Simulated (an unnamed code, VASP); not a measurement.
# WS2 (Tungstenite): VASP beside the unnamed code, part 2 of 2

Aim: how closely do two programs agree when they are given the same cell, functional and k mesh? The cell is taken from a series of runs on this material, whose earlier steps may have relaxed, scaled, displaced or heated it; both programs get it as it stands. Other levels of theory on this material are compared in a session of their own.

VASP 6.6.1 and the unnamed code.

So far. Step 2 (VASP: single point, PBE with D3(BJ)): The run ends at a pressure of -1.48 GPa, with forces up to 0.10 eV/Å. Step 3 (unnamed code: single point, PBE with D3(BJ)): The run ends at a pressure of -0.89 GPa, with forces up to 0.18 eV/Å.

**5. VASP: single point, LDA**

Level of this step: LDA, no spin polarisation; plane waves and PAW (W, S) (VASP).

A single point takes one fixed geometry, so differences don't come from the geometry; what else differs is listed under the comparison. The cell compared in this pair holds 162.02 Å³, against 137.49 Å³ for the pair before.

Input file INCAR:

```
SYSTEM = WS2
PREC = Accurate
ENCUT = 600
EDIFF = 1E-06
NELM = 120
ISMEAR = 0
SIGMA = 0.01
LREAL = .FALSE.
ALGO = Normal
GGA = PW92
NBANDS = 24
LASPH = .TRUE.
LORBIT = 11
LWAVE = .FALSE.
LCHARG = .FALSE.
ISIF = 2
GGA_COMPAT = .FALSE.
EFERMI = MIDGAP
KPAR = 2
```

Input file POSCAR:

```
WS2
1.0
    3.1800000000      0.0000000000      0.0000000000
   -1.5900000000      2.7539607840      0.0000000000
    0.0000000000      0.0000000000     18.5000000000
W S
2 4
Direct
    0.3333333332      0.6666666668      0.0878378378
    0.6666666666      0.3333333334      0.5878378378
    0.3333333332      0.6666666668      0.5033783784
    0.6666666666      0.3333333334      0.0033783784
    0.3333333332      0.6666666668      0.6722972973
    0.6666666666      0.3333333334      0.1722972973
```

Input file KPOINTS:

```
Automatic mesh
0
Gamma
12 12 2
0 0 0
```

Potentials, in the order of the species: W and S (LDA family, release 64).

Launch:

```console
$ mpirun -np 2 vasp_std
```

Numbers of over 12 decimals in the logs are rounded to 6 here.

The log of the run:

```text
[banner, memory and clock lines left out]
running    2 mpi-ranks, on    1 nodes
[...]
|                                                                             |
|               ----> ADVICE to this user running VASP <----                  |
|                                                                             |
|     You enforced a specific xc type in the INCAR file but a different       |
|     [... a line on the potential file left out ...]
|     I HOPE YOU KNOW WHAT YOU ARE DOING!                                     |
|                                                                             |

 LDA part: xc-table for (Slater(with rela. corr.)+PW92), standard interpolation
 POSCAR, INCAR and KPOINTS ok, starting setup
[...]
entering main loop
       N       E                     dE             d eps       ncg     rms          rms(c)
DAV:   1     0.223478499193E+03    0.22348E+03   -0.16399E+04  1824   0.141E+03
DAV:   2    -0.337982054144E+02   -0.25728E+03   -0.24790E+03  2488   0.264E+02
DAV:   3    -0.547511511973E+02   -0.20953E+02   -0.20811E+02  2504   0.773E+01
DAV:   4    -0.552722415187E+02   -0.52109E+00   -0.52006E+00  2616   0.134E+01
[...]
DAV:  14    -0.523872180314E+02   -0.76550E-04   -0.33977E-05  2160   0.236E-02    0.102E-02
DAV:  15    -0.523872257509E+02   -0.77194E-05   -0.84040E-06  2336   0.124E-02    0.989E-03
DAV:  16    -0.523872262158E+02   -0.46493E-06   -0.10969E-06  1504   0.539E-03
   1 F= -.52387226E+02 E0= -.52387226E+02  d E =0.000000E+00
```

From OUTCAR (step 5):

```text
  Total       -4.6728641     -4.6728641     -3.0028726     -0.0000000      0.0000000      0.0000000
  in kB      -46.2101243    -46.2101243    -29.6955174     -0.0000000      0.0000000      0.0000000
  external PRESSURE =     -40.7052554 kB  Pullay stress =       0.0000000 kB

 POSITION                                       TOTAL-FORCE (eV/Angst)
 -----------------------------------------------------------------------------------
     -0.00000      1.83597      1.62500        -0.000000     -0.000000     -0.000000
      1.59000      0.91799     10.87500         0.000000      0.000000     -0.000000
     -0.00000      1.83597      9.31250        -0.000000      0.000000      0.472459
      1.59000      0.91799      0.06250         0.000000     -0.000000      0.472459
     -0.00000      1.83597     12.43750        -0.000000      0.000000     -0.472459
      1.59000      0.91799      3.18750         0.000000     -0.000000     -0.472459
 -----------------------------------------------------------------------------------
    total drift:                                0.000001     -0.000000     -0.000020

  FREE ENERGIE OF THE ION-ELECTRON SYSTEM (eV)
  ---------------------------------------------------
  free  energy   TOTEN  =       -52.3872262158 eV

  energy  without entropy=      -52.3872262158  energy(sigma->0) =      -52.38722622

[... 1 part as in an earlier step ...]

[... 2 further parts left out ...]
[key lines of the parts left out:]
E-fermi :   2.5427
```

The run ends at a pressure of -4.07 GPa, with forces up to 0.47 eV/Å.

**6. The unnamed code: single point, LDA**

The same cell, functional (in two slightly different forms) and mesh now go to the unnamed code, which takes its cutoff from its data sets.

The cell is taken from a series of runs on this material, whose earlier steps may have relaxed, scaled, displaced or heated it; both programs get it as it stands.

Input file input.yaml:

```yaml
crystal:
  lattice:
    - [3.18, 0.0, 0.0]
    - [-1.59, 2.753960784, 0.0]
    - [0.0, 0.0, 18.5]
  atoms:
    - { symbol: W, position: [0.3333333333, 0.6666666667, 0.0878378378] }
    - { symbol: W, position: [0.6666666667, 0.3333333333, 0.5878378378] }
    - { symbol: S, position: [0.3333333333, 0.6666666667, 0.5033783784] }
    - { symbol: S, position: [0.6666666667, 0.3333333333, 0.0033783784] }
    - { symbol: S, position: [0.3333333333, 0.6666666667, 0.6722972973] }
    - { symbol: S, position: [0.6666666667, 0.3333333333, 0.1722972973] }
kpoints:
  mp_grid: { grid: [12, 12, 2] }
hamiltonian:
  xc: lda
  pseudopotentials: { kind: paw, source: dft }
scf:
  occupations: { method: fixed }
  n_extra_bands: 6
  convergence: { dr2_threshold: 1.0e-09 }
output:
  eigenvalues: true
  forces: true
  stress: true
```

Launch:

```console
$ dft run input.yaml --threads 16 --pin off --max-ram 73728MiB --backend cpu --events-out ev --progress --plain --runs-dir out
```

The log of the run:

```text
[...]
Crystal: 6 atoms, lattice volume = 162.016 Å³
Basis set: ecut = 760 eV, 7661 PW (Γ)
Bands: 46, of which v1, the nominal top of the filled ones, is band 40 counted from 1 (39 counted from 0)
Symmetry: 24 space group operations
[...]
k-points: 38 of 288
[...]
k-point 0: bands = [... 36 lower, 4.4578, 4.4578, 6.0141, 6.0825, 8.9739, 8.9739, 8.9739, 8.9739, ... 2 higher]
  k-point 1: bands = [... 36 lower, 4.4578, 4.4578, 6.0488, 6.0488, 8.9739, 8.9739, 8.9739, 8.9739, ... 2 higher]
  k-point 2: bands = [... 36 lower, 4.6872, 4.7143, 5.9645, 6.0190, 8.8453, 8.8546, 8.8670, 8.8951, ... 2 higher]
  k-point 37: bands = [... 36 lower, 3.7849, 3.7849, 6.0673, 6.0673, 7.8616, 7.8616, 9.3952, 9.3952, ... 2 higher]
[key lines of the parts left out:]
SCF converged after 11 iterations
Free energy (F): -38733.161387 eV
Fermi energy:    6.082465 eV
P = ⅓ Tr σ = -3.7630 GPa (-37.630 kbar)
```

It took 3.7 s on 16 threads of Arm Neoverse V2, shared host; peak memory 2.1 GiB.

**7. Differences**

What differs besides the data sets and the points named for the pairs above, as far as they apply: the data sets hold 80 valence electrons in the unnamed code (on PAW files that the input asks for by source) and 36 in VASP; VASP's log shows a relativistic correction to its local exchange, the unnamed code's none. Total energies have different zeros and are not compared.

Compared:

| quantity | unnamed code | VASP | difference |
| --- | --- | --- | --- |
| pressure (GPa) | -3.76 | -4.07 | +0.31 |
| gap on the k mesh (eV) | 1.779 | 1.796 | -0.017 |

Forces (eV/Å; atoms numbered as in POSCAR):

| atom | unnamed code x, y, z | VASP x, y, z |
| --- | --- | --- |
| W1 | 0.000, 0.000, 0.000 | 0.000, 0.000, 0.000 |
| W2 | 0.000, 0.000, 0.000 | 0.000, 0.000, 0.000 |
| S3 | 0.000, 0.000, 0.430 | 0.000, 0.000, 0.472 |
| S4 | 0.000, 0.000, 0.430 | 0.000, 0.000, 0.472 |
| S5 | 0.000, 0.000, -0.430 | 0.000, 0.000, -0.472 |
| S6 | 0.000, 0.000, -0.430 | 0.000, 0.000, -0.472 |

The forces differ by 20 meV/Å r.m.s., which is 8.9 % of the r.m.s. force of 0.223 eV/Å (both taken over all components). A gap on the mesh is an upper bound, since the band edges may lie between its points; neither run holds spin-orbit coupling, which can move the band edges of a compound of W.

**8. What came out**

| Property | Result |
| --- | --- |
| r.m.s. force difference (single point, PBE with D3(BJ)) | 33 meV/Å |
| difference in pressure (single point, PBE with D3(BJ)) | 0.59 GPa |
| r.m.s. force difference (single point, LDA) | 8.9 % of the r.m.s. force |

The r.m.s. force difference is 8.9 % of the r.m.s. force (single point, LDA), beyond the 3 % picked in this series as the mark of a large difference. The data sets hold unlike numbers of valence electrons (80 in the unnamed code and 36 in VASP), so part of the differences may come from the potentials. What causes the difference of the single point, PBE with D3(BJ) pair stays open here. What causes the difference of the single point, LDA pair stays open here. 7 further pairs of this series are not shown here. Such differences can come from data sets, numerical settings and the points named under the comparisons, not from the functional's error against experiment.

[Lines on the potential files, build, host, timing and source positions are cut from VASP's logs without a mark.]

[Logs are printed without paths, hosts, clocks, repeated set-up lines and the standing remarks that a program may print on its own settings, such as how far it seeks lower states.]

[Hosts, paths, dates, database ids (printed as entryN), source tags and the programs' standing remarks are cut or masked in the printed files.]

[VASP runs that did not converge can be left out without a line of their own.]
